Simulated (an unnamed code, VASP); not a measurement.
**PtSe2 (Sudovikovite): VASP beside the unnamed code**

Aim: how closely do two programs agree when they are given the same cell, functional and k mesh? The cell is taken from a series of runs on this material, whose earlier steps may have relaxed, scaled, displaced or heated it; both programs get it as it stands.

Calculated with the unnamed code; plane waves, with VASP 6.6.1 beside it; PBE with D3(BJ).

## (1) Set-up

Symmetry: P-3m1, No. 164, trigonal system. Conventional cell: a = 3.772 Å, b = 3.772 Å, c = 4.818 Å, α = 90.00°, β = 90.00°, γ = 120.00°. Nearest to Se lie 3 Pt at 2.53 Å. Nearest to Pt lie 6 Se at 2.53 Å. Farther neighbours and most contacts between anions are not listed.

Structure file:

```xyz
3
Lattice="3.7719 0.0000 0.0000 -1.8859 3.2665 0.0000 0.0000 0.0000 4.8184" Properties=species:S:1:pos:R:3 pbc="T T T"
Se    0.0000    2.1777    1.2800
Se    1.8859    1.0888    3.5384
Pt    0.0000    0.0000    0.0000
```

## (2) VASP: zone-centre phonons, PBE with D3(BJ)

Second derivatives magnify differences that forces hide, and they need a tight electronic threshold.

Lines of VASP's logs that name or quote its potential files are left out.

Contents of INCAR:

```
SYSTEM = PtSe2
PREC = Accurate
ENCUT = 500
EDIFF = 1E-08
NELM = 120
ISMEAR = 1
SIGMA = 0.2
LREAL = .FALSE.
ALGO = Normal
GGA = PE
IVDW = 12
NBANDS = 17
LASPH = .TRUE.
LORBIT = 11
LWAVE = .FALSE.
LCHARG = .FALSE.
ISIF = 2
IBRION = 6
NFREE = 2
POTIM = 0.015
NSW = 1
GGA_COMPAT = .FALSE.
```

Contents of POSCAR:

```
PtSe2
1.0
    3.7718652767      0.0000000000      0.0000000000
   -1.8859326384      3.2665311493      0.0000000000
    0.0000000000      0.0000000000      4.8183505498
Se Pt
2 1
Direct
    0.3333333333      0.6666666667      0.2656428091
    0.6666666667      0.3333333333      0.7343571909
    0.0000000000      0.0000000000      0.0000000000
```

Contents of KPOINTS:

```
Automatic mesh
0
Gamma
15 15 10
0 0 0
```

PAW data sets: Se and Pt (PBE family, release 64).

Launch:

```sh
$ export OMP_NUM_THREADS=3
$ mpirun -np 1 vasp_std
```

Numbers of over 12 decimals in the logs are rounded to 6 here.

The log of the run:

```text
[banner, memory and clock lines left out]
running    1 mpi-ranks, on    1 nodes
 distrk:  each k-point on    1 cores,    1 groups
 distr:  one band on    1 cores,    1 groups
 Offloading initialized ...    1 GPUs detected
 POSCAR found type information on POSCAR SePt
 POSCAR found :  2 types and       3 ions
 LDA part: xc-table for (Slater+PW92), standard interpolation
 POSCAR, INCAR and KPOINTS ok, starting setup
 FFT: planning ... GRIDC
 FFT: planning ... GRID_SOFT
 FFT: planning ... GRID
 WAVECAR not read
 entering main loop
       N       E                     dE             d eps       ncg     rms          rms(c)
DAV:   1     0.108009005521E+03    0.10801E+03   -0.99823E+03  8228   0.111E+03
DAV:   2    -0.103334710581E+02   -0.11834E+03   -0.11504E+03 10248   0.216E+02
DAV:   3    -0.148911676845E+02   -0.45577E+01   -0.45223E+01  9685   0.432E+01
DAV:   4    -0.149243225668E+02   -0.33155E-01   -0.33142E-01 10395   0.400E+00
DAV:   5    -0.149246535612E+02   -0.33099E-03   -0.33099E-03 10149   0.380E-01    0.121E+01
DAV:   6    -0.144244997329E+02    0.50015E+00   -0.45267E+00  8225   0.193E+01    0.777E+00
DAV:   7    -0.142104270429E+02    0.21407E+00   -0.85798E-01  8224   0.926E+00    0.381E+00
DAV:   8    -0.141971448326E+02    0.13282E-01   -0.55993E-02  8952   0.164E+00    0.827E-01
DAV:   9    -0.141945962372E+02    0.25486E-02   -0.79215E-03  9377   0.875E-01    0.189E-01
DAV:  10    -0.141947349413E+02   -0.13870E-03   -0.12276E-03  9526   0.222E-01    0.391E-02
DAV:  11    -0.141947388607E+02   -0.39194E-05   -0.44400E-05 10498   0.563E-02    0.256E-02
DAV:  12    -0.141947394879E+02   -0.62717E-06   -0.69846E-06  8820   0.198E-02    0.416E-03
DAV:  13    -0.141947396719E+02   -0.18402E-06   -0.87513E-07 10996   0.580E-03    0.151E-03
DAV:  14    -0.141947397164E+02   -0.44499E-07   -0.91767E-08  8935   0.227E-03    0.646E-04
DAV:  15    -0.141947397698E+02   -0.53383E-07   -0.99481E-09  8198   0.712E-04    0.135E-04
DAV:  16    -0.141947397790E+02   -0.92298E-08   -0.12430E-09  4413   0.275E-04
   1 F= -.15665897E+02 E0= -.15666199E+02  d E =0.906186E-03
[... from here on, the cycles between the ionic steps are left out ...]
   2 F= -.15665069E+02 E0= -.15665371E+02  d E =0.905832E-03
   3 F= -.15665069E+02 E0= -.15665371E+02  d E =0.905776E-03
   4 F= -.15664871E+02 E0= -.15665211E+02  d E =0.101882E-02
   5 F= -.15664718E+02 E0= -.15664987E+02  d E =0.806498E-03
   6 F= -.15664268E+02 E0= -.15664572E+02  d E =0.912304E-03
   7 F= -.15664268E+02 E0= -.15664572E+02  d E =0.912303E-03
   8 F= -.15664195E+02 E0= -.15664497E+02  d E =0.905136E-03
 Finite differences progress:
  Degree of freedom:   4/  4
  Displacement:        1/  2
  Total:               7/  8
 bond charge predicted
       N       E                     dE             d eps       ncg     rms          rms(c)
DAV:   1    -0.141876432041E+02    0.53957E-02   -0.48883E+00  8103   0.114E+01    0.328E-01
DAV:   2    -0.141936813914E+02   -0.60382E-02   -0.60837E-02  9209   0.173E+00    0.205E-01
DAV:   3    -0.141932873851E+02    0.39401E-03   -0.13054E-03 10189   0.245E-01    0.147E-01
DAV:   4    -0.141930431757E+02    0.24421E-03   -0.15683E-03  8700   0.209E-01    0.322E-02
DAV:   5    -0.141930461846E+02   -0.30089E-05   -0.49230E-05  9229   0.550E-02    0.188E-02
DAV:   6    -0.141930402314E+02    0.59531E-05   -0.13039E-05  8782   0.248E-02    0.844E-03
DAV:   7    -0.141930391580E+02    0.10735E-05   -0.16889E-05  9566   0.215E-02    0.399E-03
DAV:   8    -0.141930389002E+02    0.25773E-06   -0.11700E-06  8640   0.640E-03    0.129E-03
DAV:   9    -0.141930389003E+02   -0.21117E-10   -0.19672E-07 10241   0.240E-03    0.445E-04
DAV:  10    -0.141930389029E+02   -0.26762E-08   -0.23206E-08  7559   0.919E-04
   9 F= -.15664195E+02 E0= -.15664497E+02  d E =0.905143E-03
 Finite differences progress:
  Degree of freedom:   4/  4
  Displacement:        2/  2
  Total:               8/  8
```

OUTCAR, selected parts (step 2):

```text
ion  position               nearest neighbor table
   1  0.333  0.667  0.266-   3 2.53   3 2.53   3 2.53
   2  0.667  0.333  0.734-   3 2.53   3 2.53   3 2.53
   3  0.000  0.000  0.000-   1 2.53   2 2.53   2 2.53   1 2.53   2 2.53   1 2.53

  LATTYP: Found a hexagonal cell.
 ALAT       =     3.7718652767
 C/A-ratio  =     1.2774450295

 Subroutine GETGRP returns: Found 12 space group operations
 (whereof 12 operations were pure point group operations)

The static configuration has the point symmetry D_3d.

 Found    238 irreducible k-points:

   k-points           NKPTS =    238   k-points in BZ     NKDIM =    238   number of bands    NBANDS=     17

   dimension x,y,z NGX =    28 NGY =   28 NGZ =   36
   dimension x,y,z NGXF=    56 NGYF=   56 NGZF=   72

   ENCUT  =  500.0 eV  36.75 Ry    6.06 a.u.   6.88  6.88  8.78*2*pi/ulx,y,z

   NELECT =      22.0000    total number of electrons

 k-points in reciprocal lattice and weights: Automatic mesh
   0.00000000  0.00000000  0.00000000       0.000
   0.06666667  0.00000000  0.00000000       0.003
   0.13333333  0.00000000  0.00000000       0.003
   0.20000000  0.00000000  0.00000000       0.003
   0.26666667  0.00000000  0.00000000       0.003
   0.33333333  0.00000000  0.00000000       0.003
   0.40000000  0.00000000  0.00000000       0.003
   0.46666667  0.00000000  0.00000000       0.003
   0.06666667  0.06666667  0.00000000       0.003
[...]
0.33333333  0.26666667  0.50000000       0.005
   0.33333333  0.33333333  0.50000000       0.001

 Edisp (eV)   -1.47116

 average (electrostatic) potential at core
       1 -52.5496       2 -52.5808       3 -68.3033

 E-fermi :   6.7098

 k-point     1 :       0.0000    0.0000    0.0000
  band No.  band energies     occupation
    ...
      6       2.9305      2.00000
      7       2.9305      2.00000
      8       4.2497      2.00000
      9       5.7142      2.00000
     10       5.7142      2.00000
     11       7.5079     -0.00000
     12       7.7853     -0.00000
     13       7.7853     -0.00000
     14      10.0748     -0.00000
     15      10.8301      0.00000
    ...

 k-point     2 :       0.0667    0.0000    0.0000
  band No.  band energies     occupation
    ...
      6       2.8683      2.00000
      7       2.8951      2.00000
      8       4.1470      2.00000
      9       5.4862      2.00000
     10       5.6345      2.00000
     11       7.0260     -0.04786
     12       7.8514     -0.00000
     13       8.1175     -0.00000
     14      10.4048     -0.00000
     15      11.1255      0.00000
    ...

 k-point     3 :       0.1333    0.0000    0.0000
  band No.  band energies     occupation
    ...
      7       2.8044      2.00000
      8       3.8363      2.00000
      9       5.0815      2.00000
     10       5.4095      2.00000
     11       6.4146      2.05742
     12       8.0371     -0.00000
     13       8.3424     -0.00000
     14      11.1172      0.00000
     15      11.8217      0.00000
     16      13.4962      0.00000
    ...

 Edisp (eV)   -1.47116

  Total      -0.00249    -0.00249    -0.00710     0.00000     0.00000     0.00000
  in kB      -0.06728    -0.06728    -0.19161     0.00000     0.00000     0.00000
  external pressure =       -0.11 kB  Pullay stress =        0.00 kB

  energy-cutoff  :      500.00
  volume of cell :       59.37
      direct lattice vectors                 reciprocal lattice vectors
     3.771865277  0.000000000  0.000000000     0.265120816  0.153067574 -0.000000000
    -1.885932638  3.266531149  0.000000000     0.000000000  0.306135149  0.000000000
     0.000000000  0.000000000  4.818350550     0.000000000 -0.000000000  0.207539902

 POSITION                                       TOTAL-FORCE (eV/Angst)
 -----------------------------------------------------------------------------------
     -0.00000      2.17769      1.27996        -0.000000     -0.000000     -0.106641
      1.88593      1.08884      3.53839         0.000000     -0.000000     -0.119746
      0.00000      0.00000     -0.01500        -0.000000      0.000000      0.226387
 -----------------------------------------------------------------------------------
    total drift:                                0.000000      0.000000      0.000073

  FREE ENERGIE OF THE ION-ELECTRON SYSTEM (eV)
  ---------------------------------------------------
  free  energy   TOTEN  =       -15.6641949471 eV

  energy  without entropy=      -15.6651000897  energy(sigma->0) =      -15.66449666

 Eigenvectors and eigenvalues of the dynamical matrix
 ----------------------------------------------------

   1 f  =    6.500532 THz    40.844044 2PiTHz  216.834392 cm-1    26.884026 meV
             X         Y         Z           dx          dy          dz
     -0.000000  2.177687  1.279960    -0.000000    0.000000   -0.525627
      1.885933  1.088844  3.538390    -0.000000    0.000000   -0.525627
      0.000000  0.000000  0.000000     0.000000   -0.000000    0.668904

   2 f  =    6.363373 THz    39.982250 2PiTHz  212.259267 cm-1    26.316783 meV
             X         Y         Z           dx          dy          dz
     -0.000000  2.177687  1.279960    -0.274999    0.447977    0.000000
      1.885933  1.088844  3.538390    -0.274999    0.447977    0.000000
      0.000000  0.000000  0.000000     0.349925   -0.570033   -0.000000

   3 f  =    6.363373 THz    39.982250 2PiTHz  212.259267 cm-1    26.316783 meV
             X         Y         Z           dx          dy          dz
     -0.000000  2.177687  1.279960    -0.447977   -0.274999   -0.000000
      1.885933  1.088844  3.538390    -0.447977   -0.274999    0.000000
      0.000000  0.000000  0.000000     0.570033    0.349925    0.000000

   4 f  =    6.098874 THz    38.320354 2PiTHz  203.436533 cm-1    25.222904 meV
             X         Y         Z           dx          dy          dz
     -0.000000  2.177687  1.279960     0.000000    0.000000   -0.707107
      1.885933  1.088844  3.538390     0.000000   -0.000000    0.707107
      0.000000  0.000000  0.000000    -0.000000   -0.000000    0.000000

   5 f  =    4.809765 THz    30.220645 2PiTHz  160.436493 cm-1    19.891581 meV
             X         Y         Z           dx          dy          dz
     -0.000000  2.177687  1.279960     0.369928   -0.602622   -0.000000
      1.885933  1.088844  3.538390    -0.369928    0.602622    0.000000
      0.000000  0.000000  0.000000     0.000000   -0.000000    0.000000

   6 f  =    4.809765 THz    30.220645 2PiTHz  160.436493 cm-1    19.891581 meV
             X         Y         Z           dx          dy          dz
     -0.000000  2.177687  1.279960    -0.602622   -0.369928   -0.000000
      1.885933  1.088844  3.538390     0.602622    0.369928    0.000000
      0.000000  0.000000  0.000000     0.000000    0.000000    0.000000

   7 f/i=    0.000122 THz     0.000765 2PiTHz    0.004060 cm-1     0.000503 meV
             X         Y         Z           dx          dy          dz
     -0.000000  2.177687  1.279960    -0.121120    0.457189    0.000000
      1.885933  1.088844  3.538390    -0.121120    0.457189    0.000000
      0.000000  0.000000  0.000000    -0.190372    0.718592    0.000000

   8 f/i=    0.000122 THz     0.000765 2PiTHz    0.004060 cm-1     0.000503 meV
             X         Y         Z           dx          dy          dz
     -0.000000  2.177687  1.279960     0.457189    0.121120    0.000000
      1.885933  1.088844  3.538390     0.457189    0.121120    0.000000
      0.000000  0.000000  0.000000     0.718592    0.190372    0.000000

   9 f/i=    0.000440 THz     0.002765 2PiTHz    0.014677 cm-1     0.001820 meV
             X         Y         Z           dx          dy          dz
     -0.000000  2.177687  1.279960    -0.000000   -0.000000    0.472987
      1.885933  1.088844  3.538390    -0.000000   -0.000000    0.472987
      0.000000  0.000000  0.000000    -0.000000   -0.000000    0.743349

 ELASTIC MODULI CONTR FROM IONIC RELAXATION (kBar)
 Direction    XX          YY          ZZ          XY          YZ          ZX
 --------------------------------------------------------------------------------
 XX        -523.3727   -316.3859   -490.4586      0.0000    215.3721     -0.0000
 YY        -316.3859   -523.3727   -490.4586      0.0000   -215.3721      0.0000
 ZZ        -490.4586   -490.4586   -572.9019      0.0000     -0.0000      0.0000
 XY           0.0000      0.0000      0.0000   -103.4934      0.0000    215.3723
 YZ         215.3721   -215.3721     -0.0000      0.0000   -448.1940      0.0000
 ZX          -0.0000      0.0000      0.0000    215.3723      0.0000   -448.1952
 --------------------------------------------------------------------------------

 total charge
# of ion       s       p       d       tot
------------------------------------------
    1        1.489   2.216   0.070   3.775
    2        1.489   2.216   0.070   3.775
    3        0.673   0.672   8.027   9.372
--------------------------------------------------
tot          3.650   5.104   8.168  16.922

[... 3 further parts left out ...]
```

CONTCAR:

```
PtSe2
    1.000000000000000
     3.7718652766999998    0.0000000000000000    0.0000000000000000
    -1.8859326383999999    3.2665311493000000    0.0000000000000000
     0.0000000000000000    0.0000000000000000    4.8183505497999999
  Se              Pt
     2     1
Direct
     0.3333333332999970    0.6666666667000030    0.2656428091000009
     0.6666666667000030    0.3333333332999970    0.7343571908999991
     0.0000000000000000    0.0000000000000000   -0.0031130985271760
```

The last energy, forces, stress and levels in OUTCAR belong to the last displaced cell, not to the cell of POSCAR.

Levels, forces or a CONTCAR printed for this step are those of its last displaced cell, not of the structure at rest.

(Continued in part 2 of 2.)

[Lines on the potential files, build, host, timing and source positions are cut from VASP's logs without a mark.]

[Logs are printed without paths, hosts, clocks, repeated set-up lines and the standing remarks that a program may print on its own settings, such as how far it seeks lower states.]

[Hosts, paths, dates, database ids (printed as entryN), source tags and the programs' standing remarks are cut or masked in the printed files.]

[VASP runs that did not converge can be left out without a line of their own.]
